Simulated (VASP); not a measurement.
# HfOs (Pm-3m) in VASP: a series of runs

The runs below take HfOs through relaxation of the atoms, with r2SCAN.

Program: VASP 6.6.1. These are calculated values, not measurements. Logs are shortened: lines on timing, memory, paths and dates and some standing lists are left out, and cuts for length are marked.

### 1 The cell of the first run

Symmetry: Pm-3m, No. 221, cubic system. Conventional cell: a = 3.287 Å, b = 3.287 Å, c = 3.287 Å, α = 90.00°, β = 90.00°, γ = 90.00°. Within 3.8 Å of Hf (site symmetry m-3m) lie 8 Os at 2.85 Å and 6 Hf at 3.29 Å. Within 3.8 Å of Os (site symmetry m-3m) lie 8 Hf at 2.85 Å and 6 Os at 3.29 Å.

### 2 Relaxation of the atoms, r2SCAN

POSCAR reads:

```
HfOs
1.0
    3.2865924500      0.0000000000      0.0000000000
    0.0000000000      3.2865924500      0.0000000000
    0.0000000000      0.0000000000      3.2865924500
Hf Os
1 1
Direct
    0.0000000000      0.0000000000      0.0000000000
    0.5000000000      0.5000000000      0.5000000000
```

INCAR.step1 reads:

```
  PREC = Accurate
  ENCUT = 520
  ISMEAR = -1
  SIGMA = 0.1
  LREAL = F
  LASPH = T
  NELM = 100
  GGA = PE
  ALGO = Normal
  EDIFF = 1E-4
  LWAVE = T
  LCHARG = F
```

INCAR.step2 reads:

```
  PREC = Accurate
  ENCUT = 520
  EDIFF = 1E-6
  ISMEAR = -1
  SIGMA = 0.1
  LREAL = F
  LASPH = T
  NELM = 100
  ALGO = Normal
  ISIF = 2
  LWAVE = F
  LCHARG = F
  METAGGA = R2SCAN
  LMIXTAU = T
  IBRION = 2
  NSW = 50
  EDIFFG = -0.01
  ISTART = 1
```

KPOINTS reads:

```
regular mesh
0
Gamma
  10 10 10
```

Potentials or basis: VASP PAW PBE potentials, release 64 (Hf_pv, Os).

Started as:

```console
> cat potpaw_PBE.64/Hf_pv/POTCAR potpaw_PBE.64/Os/POTCAR > POTCAR
> cp INCAR.step1 INCAR
> mpirun -np 1 vasp_std > vasp.out
> cp INCAR.step2 INCAR
> mpirun -np 1 vasp_std > vasp.out
```

OUTCAR:

```text
PREC = Accurate
   ENCUT = 520
   EDIFF = 1E-6
   ISMEAR = -1
   LREAL = F
   LASPH = T
   NELM = 100
   ISIF = 2
   METAGGA = R2SCAN
   IBRION = 2
   NSW = 50
   EDIFFG = -0.01
   ISTART = 1

 ion  position               nearest neighbor table
   1  0.000  0.000  0.000-   2 2.85   2 2.85   2 2.85   2 2.85   2 2.85   2 2.85   2 2.85   2 2.85

   2  0.500  0.500  0.500-   1 2.85   1 2.85   1 2.85   1 2.85   1 2.85   1 2.85   1 2.85   1 2.85

  LATTYP: Found a simple cubic cell.
 ALAT       =     3.2865924500

  Lattice vectors:

 A1 = (   3.2865924500,   0.0000000000,   0.0000000000)
 A2 = (   0.0000000000,   3.2865924500,   0.0000000000)
 A3 = (   0.0000000000,   0.0000000000,   3.2865924500)

Analysis of symmetry for initial positions (statically):
=====================================================================
 Subroutine PRICEL returns:
 Original cell was already a primitive cell.

 Routine SETGRP: Setting up the symmetry group for a
 simple cubic supercell.

 Subroutine GETGRP returns: Found 48 space group operations
 (whereof 48 operations were pure point group operations)
 out of a pool of 48 trial point group operations.

The static configuration has the point symmetry O_h .

Analysis of symmetry for dynamics (positions and initial velocities):
=====================================================================
 Subroutine PRICEL returns:
 Original cell was already a primitive cell.

 Routine SETGRP: Setting up the symmetry group for a
 simple cubic supercell.

 Subroutine GETGRP returns: Found 48 space group operations
 (whereof 48 operations were pure point group operations)
 out of a pool of 48 trial point group operations.

The dynamic configuration has the point symmetry O_h .

 Subroutine INISYM returns: Found 48 space group operations
 (whereof 48 operations are pure point group operations),
 and found     1 'primitive' translations

----------------------------------------------------------------------------------------

                                     Primitive cell

  volume of cell :      35.5008

  direct lattice vectors                    reciprocal lattice vectors
     3.286592450  0.000000000  0.000000000     0.304266506  0.000000000  0.000000000
     0.000000000  3.286592450  0.000000000     0.000000000  0.304266506  0.000000000
     0.000000000  0.000000000  3.286592450     0.000000000  0.000000000  0.304266506

  length of vectors
     3.286592450  3.286592450  3.286592450     0.304266506  0.304266506  0.304266506

  position of ions in fractional coordinates (direct lattice)
     0.000000000  0.000000000  0.000000000
     0.500000000  0.500000000  0.500000000

  ion indices of the primitive-cell ions
   primitive index   ion index
                 1           1
                 2           2

----------------------------------------------------------------------------------------

 KPOINTS: regular mesh

Automatic generation of k-mesh.
 Grid dimensions read from file:
 generate k-points for:   10   10   10

 Generating k-lattice:

  Cartesian coordinates                     Fractional coordinates (reciprocal lattice)
     0.030426651  0.000000000  0.000000000     0.100000000  0.000000000  0.000000000
     0.000000000  0.030426651  0.000000000     0.000000000  0.100000000  0.000000000
     0.000000000  0.000000000  0.030426651     0.000000000  0.000000000  0.100000000

  Length of vectors
     0.030426651  0.030426651  0.030426651

  Shift w.r.t. Gamma in fractional coordinates (k-lattice)
     0.000000000  0.000000000  0.000000000

 Subroutine IBZKPT returns following result:
 ===========================================

 Found     56 irreducible k-points:

 Following reciprocal coordinates:
            Coordinates               Weight
  0.000000  0.000000  0.000000      1.000000
  0.100000  0.000000  0.000000      6.000000
  0.200000  0.000000  0.000000      6.000000
  0.300000  0.000000  0.000000      6.000000
  0.400000  0.000000  0.000000      6.000000
  0.500000  0.000000  0.000000      3.000000
[... 16 lines left out ...]
  0.200000  0.100000  0.100000     24.000000
  0.300000  0.100000  0.100000     24.000000
 [... further k-points ...]
   k-points           NKPTS =     56   k-points in BZ     NKDIM =     56   number of bands    NBANDS=     13
   number of dos      NEDOS =    301   number of ions     NIONS =      2
   total plane-waves  NPLWV =  13824
   dimension x,y,z NGX =    24 NGY =   24 NGZ =   24
   dimension x,y,z NGXF=    48 NGYF=   48 NGZF=   48
   ions per type =               1   1
   NGX,Y,Z   is equivalent  to a cutoff of  12.14, 12.14, 12.14 a.u.
   NGXF,Y,Z  is equivalent  to a cutoff of  24.28, 24.28, 24.28 a.u.
 SYSTEM =  unknown system
   PREC   = accura    normal or accurate (medium, high low for compatibility)
   ISTART =      1    job   : 0-new  1-cont  2-samecut
   ICHARG =      0    charge: 1-file 2-atom 10-const
   ISPIN  =      1    spin polarized calculation?
   LNONCOLLINEAR =      F non collinear calculations
   LSORBIT =      F    spin-orbit coupling
   LASPH  =      T    aspherical Exc in radial PAW
   ENCUT  =  520.0 eV  38.22 Ry    6.18 a.u.   6.11  6.11  6.11*2*pi/ulx,y,z
   NELM   =    100;   NELMIN=  2; NELMDL=  0     # of ELM steps
   EDIFF  = 0.1E-05   stopping-criterion for ELM
   LREAL  =      F    real-space projection
   EDIFFG = -.1E-01   stopping-criterion for IOM
   NSW    =     50    number of steps for IOM
   IBRION =      2    ionic relax: 0-MD 1-quasi-New 2-CG
   NFREE  =      1    steps in history (QN), initial steepest desc. (CG)
   ISIF   =      2    stress and relaxation
   ISYM   =      2    0-nonsym 1-usesym 2-fastsym
   POTIM  = 0.5000    time-step for ionic-motion
   TEBEG  =    0.0;   TEEND  =   0.0 temperature during run
   PSTRESS=    0.0 pullay stress
   NELECT =      18.0000    total number of electrons
   NUPDOWN=      -1.0000    fix difference up-down
   EMIN   =  10.00;   EMAX   =-10.00  energy-range for DOS
   EFERMI =   0.00;   METHOD = LEGACY
   ISMEAR =    -1;   SIGMA  =   0.10  broadening in eV -4-tet -1-fermi 0-gaus
   EFERMI_NEDOS =   21; number of points for ismear=-14 and -15
   IALGO  =     38    algorithm
   IMIX   =      4    mixing-type and parameters
     AMIX     =   0.40;   BMIX     =  1.00
     AMIX_MAG =   1.60;   BMIX_MAG =  1.00
  volume/ion in A,a.u.               =      17.75       119.79
  Fermi-wavevector in a.u.,A,eV,Ry     =   1.305429  2.466902 23.186287  1.704144
  Thomas-Fermi vector in A             =   2.436298
   LORBIT       =      0    0 simple, 1 ext, 2 COOP (PROOUT), +10 PAW based schemes
   METAGGA = R2SCAN    functional components
   LHFCALC =     F    Hartree Fock is set to
   AEXX    =    0.0000 exact exchange contribution
   IVDW    =     0    specifies the selected vdW correction
   LEPSILON=     F    determine dielectric tensor
   LRPA    =     F    only Hartree local field effects (RPA)
 conjugate gradient relaxation of ions
 non-spin polarized calculation
  energy-cutoff  :      520.00
  volume of cell :       35.50
 maximum number of plane-waves:       976
   NGX = 13   NGY = 13   NGZ = 13

 number of electron      18.0000004 magnetization

 Free energy of the ion-electron system (eV)
  ---------------------------------------------------
  ext. energy  EPLUGINS =         0.00000000
  ---------------------------------------------------
  free energy    TOTEN  =       -99.78284005 eV

  energy without entropy =      -99.77345630  energy(sigma->0) =      -99.77814818

 E-fermi :   6.6121     XC(G=0): -13.5853

 val. band max:        6.4416921525   @ k =   0.5000   0.1000   0.0000
 cond. band min:       6.6382415187   @ k =   0.5000   0.4000   0.0000
 fundamental gap:      0.1965493661
 Fermi energy:         6.6120582533

 k-point     1 :       0.0000    0.0000    0.0000
  band No.  band energies     occupation
      1     -25.1301      2.00000
      2     -25.1301      2.00000
      3     -25.1301      2.00000
      4      -2.6727      2.00000
      5       1.4020      2.00000
      6       1.4020      2.00000
      7       4.9131      2.00000
      8       4.9131      2.00000
      9       4.9131      2.00000
     10       9.2640      0.00000
     11       9.2640      0.00000
     12      12.5662      0.00000
     13      12.5662      0.00000

 k-point     2 :       0.1000    0.0000    0.0000
  band No.  band energies     occupation
      1     -25.1643      2.00000
      2     -25.1287      2.00000
      3     -25.1287      2.00000
      4      -2.4470      2.00000
      5       1.5089      2.00000
      6       1.5588      2.00000
      7       4.8747      2.00000
      8       4.8747      2.00000
      9       4.9788      2.00000
     10       8.9697      0.00000
     11       9.3422      0.00000
     12      11.5159      0.00000
     13      11.5159      0.00000

 k-point     3 :       0.2000    0.0000    0.0000
  band No.  band energies     occupation
      1     -25.2528      2.00000
      2     -25.1248      2.00000
      3     -25.1248      2.00000
      4      -1.7963      2.00000
      5       1.8206      2.00000
      6       1.9587      2.00000
      7       4.7848      2.00000
      8       4.7848      2.00000
      9       5.1617      2.00000
     10       8.2036      0.00000
     11       9.4039      0.00000
     12      10.1241      0.00000
     13      10.1241      0.00000
[... 305 lines left out ...]
 k-point    23 :       0.2000    0.1000    0.1000
  band No.  band energies     occupation
      1     -25.2472      2.00000
      2     -25.1562      2.00000
      3     -25.1522      2.00000
      4      -1.4079      2.00000
      5       2.0635      2.00000
      6       2.1964      2.00000
      7       4.4569      2.00000
      8       4.5271      2.00000
      9       5.2439      2.00000
     10       8.5050      0.00000
     11       8.8182      0.00000
     12       9.3155      0.00000
     13      10.1327      0.00000

 k-point    24 :       0.3000    0.1000    0.1000
  band No.  band energies     occupation
      1     -25.3510      2.00000
      2     -25.1478      2.00000
      3     -25.1475      2.00000
      4      -0.4935      2.00000
      5       2.4748      2.00000
      6       2.5657      2.00000
      7       4.3521      2.00000
      8       4.3539      2.00000
      9       5.1212      2.00000
     10       7.7725      0.00002
     11       8.3508      0.00000
     12       9.0684      0.00000
     13       9.3848      0.00000

 [... further k-points ...]
[... 5 lines left out ...]
  --------------------------------------------------------------------------------------
  -------------------------------------------------------------------------------------
  Total       -2.1539748     -2.1539748     -2.1539748     -0.0000000     -0.0000000      0.0000000
  in kB      -97.2106042    -97.2106042    -97.2106042     -0.0000000     -0.0000000      0.0000000
  external PRESSURE =     -97.2106042 kB  Pullay stress =       0.0000000 kB

 VOLUME and BASIS-vectors are now :
 -----------------------------------------------------------------------------
  energy-cutoff  :      520.00
  volume of cell :       35.50
      direct lattice vectors                 reciprocal lattice vectors
     3.286592450  0.000000000  0.000000000     0.304266506  0.000000000  0.000000000
     0.000000000  3.286592450  0.000000000     0.000000000  0.304266506  0.000000000
     0.000000000  0.000000000  3.286592450     0.000000000  0.000000000  0.304266506

 POSITION                                       TOTAL-FORCE (eV/Angst)
 -----------------------------------------------------------------------------------
      0.00000      0.00000      0.00000         0.000000      0.000000      0.000000
      1.64330      1.64330      1.64330         0.000000      0.000000      0.000000
 -----------------------------------------------------------------------------------
    total drift:                                0.000000      0.000000     -0.000000

  FREE ENERGIE OF THE ION-ELECTRON SYSTEM (eV)
  ---------------------------------------------------
  free  energy   TOTEN  =       -99.7828400524 eV

  energy  without entropy=      -99.7734563034  energy(sigma->0) =      -99.77814818

 reached required accuracy - stopping structural energy minimisation
```

It took 30 s on 1 thread of Intel Xeon 8481C, shared host; peak memory 0.17 GiB.

What came out:

```
Free energy             : -99.7828 eV
Pressure after relaxing : -9.7 GPa
Band gap on the k mesh  : zero (bands 9 and 10 overlap by 1.23 eV)
```

Final structure:
```
CELL_PARAMETERS angstrom
3.28659 0.00000 0.00000
0.00000 3.28659 0.00000
0.00000 0.00000 3.28659
ATOMIC_POSITIONS crystal
Hf 0.00000 0.00000 0.00000
Os 0.50000 0.50000 0.50000
```

Levels at points of the mesh, in eV from the Fermi level:
| k point | band 6 | band 7 | band 8 | band 9 | band 10 | band 11 | band 12 | band 13 |
| --- | --- | --- | --- | --- | --- | --- | --- | --- |
| (0.00, 0.00, 0.00) | -5.21 | -1.70 | -1.70 | -1.70 | 2.65 | 2.65 | 5.95 | 5.95 |
| (0.50, 0.00, 0.00) | -3.48 | -1.98 | -1.98 | -0.86 | -0.73 | 1.05 | 1.42 | 1.42 |
| (0.50, 0.50, 0.00) | -3.43 | -3.43 | 0.50 | 0.50 | 0.60 | 0.73 | 3.31 | 6.11 |
| (0.50, 0.50, 0.50) | -3.47 | -2.09 | -2.09 | -2.09 | 0.69 | 0.69 | 4.16 | 6.32 |

Caveat: the relaxation stopped at its first step, so nothing moved; the PAW data sets were made with another functional, which shifts forces and pressure a little; spin-orbit coupling is left out, which moves the levels of the heavy elements.

### 3 Relaxation of the atoms, r2SCAN

This run uses another cell than the first one, of 18.09 Å³/atom.

POSCAR reads:

```
HfOs
1.0
    3.3075267200      0.0000000000      0.0000000000
    0.0000000000      3.3075267200      0.0000000000
    0.0000000000      0.0000000000      3.3075267200
Hf Os
1 1
Direct
    0.0000000000      0.0000000000      0.0000000000
    0.5000000000      0.5000000000      0.5000000000
```

INCAR.step1 reads:

```
SYSTEM = HfOs
PREC = Accurate
ENCUT = 520
ISMEAR = -1
SIGMA = 0.1
LREAL = .False.
LASPH = .True.
NELM = 60
GGA = PE
ALGO = Normal
EDIFF = 1E-4
LWAVE = .True.
LCHARG = .False.
```

INCAR.step2 reads:

```
SYSTEM = HfOs
PREC = Accurate
ENCUT = 520
EDIFF = 1E-6
ISMEAR = -1
SIGMA = 0.1
LREAL = .False.
LASPH = .True.
NELM = 60
ALGO = Normal
ISIF = 2
LWAVE = .False.
LCHARG = .False.
METAGGA = R2SCAN
LMIXTAU = .True.
IBRION = 2
NSW = 50
EDIFFG = -0.01
ISTART = 1
```

KPOINTS reads:

```
Automatic mesh
0
Gamma
  10 10 10
  0 0 0
```

Potentials or basis: VASP PAW PBE potentials, release 64 (Hf_pv, Os).

Started as:

```console
> cat potpaw_PBE.64/Hf_pv/POTCAR potpaw_PBE.64/Os/POTCAR > POTCAR
> cp INCAR.step1 INCAR
> mpirun -np 1 vasp_std > vasp.out
> cp INCAR.step2 INCAR
> mpirun -np 1 vasp_std > vasp.out
```

It took 62 s on 1 thread of Intel Xeon 8481C, shared host; peak memory 0.19 GiB.

It converged, with:

- Free energy: -99.7339 eV
- Pressure after relaxing: -13.4 GPa
- Band gap on the k mesh: zero (bands 9 and 10 overlap by 1.12 eV)

Final structure:
```
Hf Os
1.0
     3.30753    0.00000    0.00000
     0.00000    3.30753    0.00000
     0.00000    0.00000    3.30753
Hf Os
1 1
Direct
  0.00000 0.00000 0.00000
  0.50000 0.50000 0.50000
```

Levels at points of the mesh, in eV from the Fermi level:
| k point | band 5 | band 6 | band 7 | band 8 | band 9 | band 10 | band 11 | band 12 | band 13 |
| --- | --- | --- | --- | --- | --- | --- | --- | --- | --- |
| (0.00, 0.00, 0.00) | -5.07 | -5.07 | -1.66 | -1.66 | -1.66 | 2.61 | 2.61 | 5.82 | 5.82 |
| (0.50, 0.00, 0.00) | -4.58 | -3.38 | -1.95 | -1.95 | -0.85 | -0.67 | 1.01 | 1.42 | 1.42 |
| (0.50, 0.50, 0.00) | -5.55 | -3.34 | -3.34 | 0.45 | 0.45 | 0.57 | 0.70 | 3.24 | 5.99 |
| (0.50, 0.50, 0.50) | -3.42 | -3.42 | -2.04 | -2.04 | -2.04 | 0.67 | 0.67 | 4.03 | 6.19 |

Caveat: the relaxation stopped at its first step, so nothing moved; the PAW data sets were made with another functional, which shifts forces and pressure a little; spin-orbit coupling is left out, which moves the levels of the heavy elements.

The gap in the log of VASP goes by the Fermi energy; the results here count the filled bands.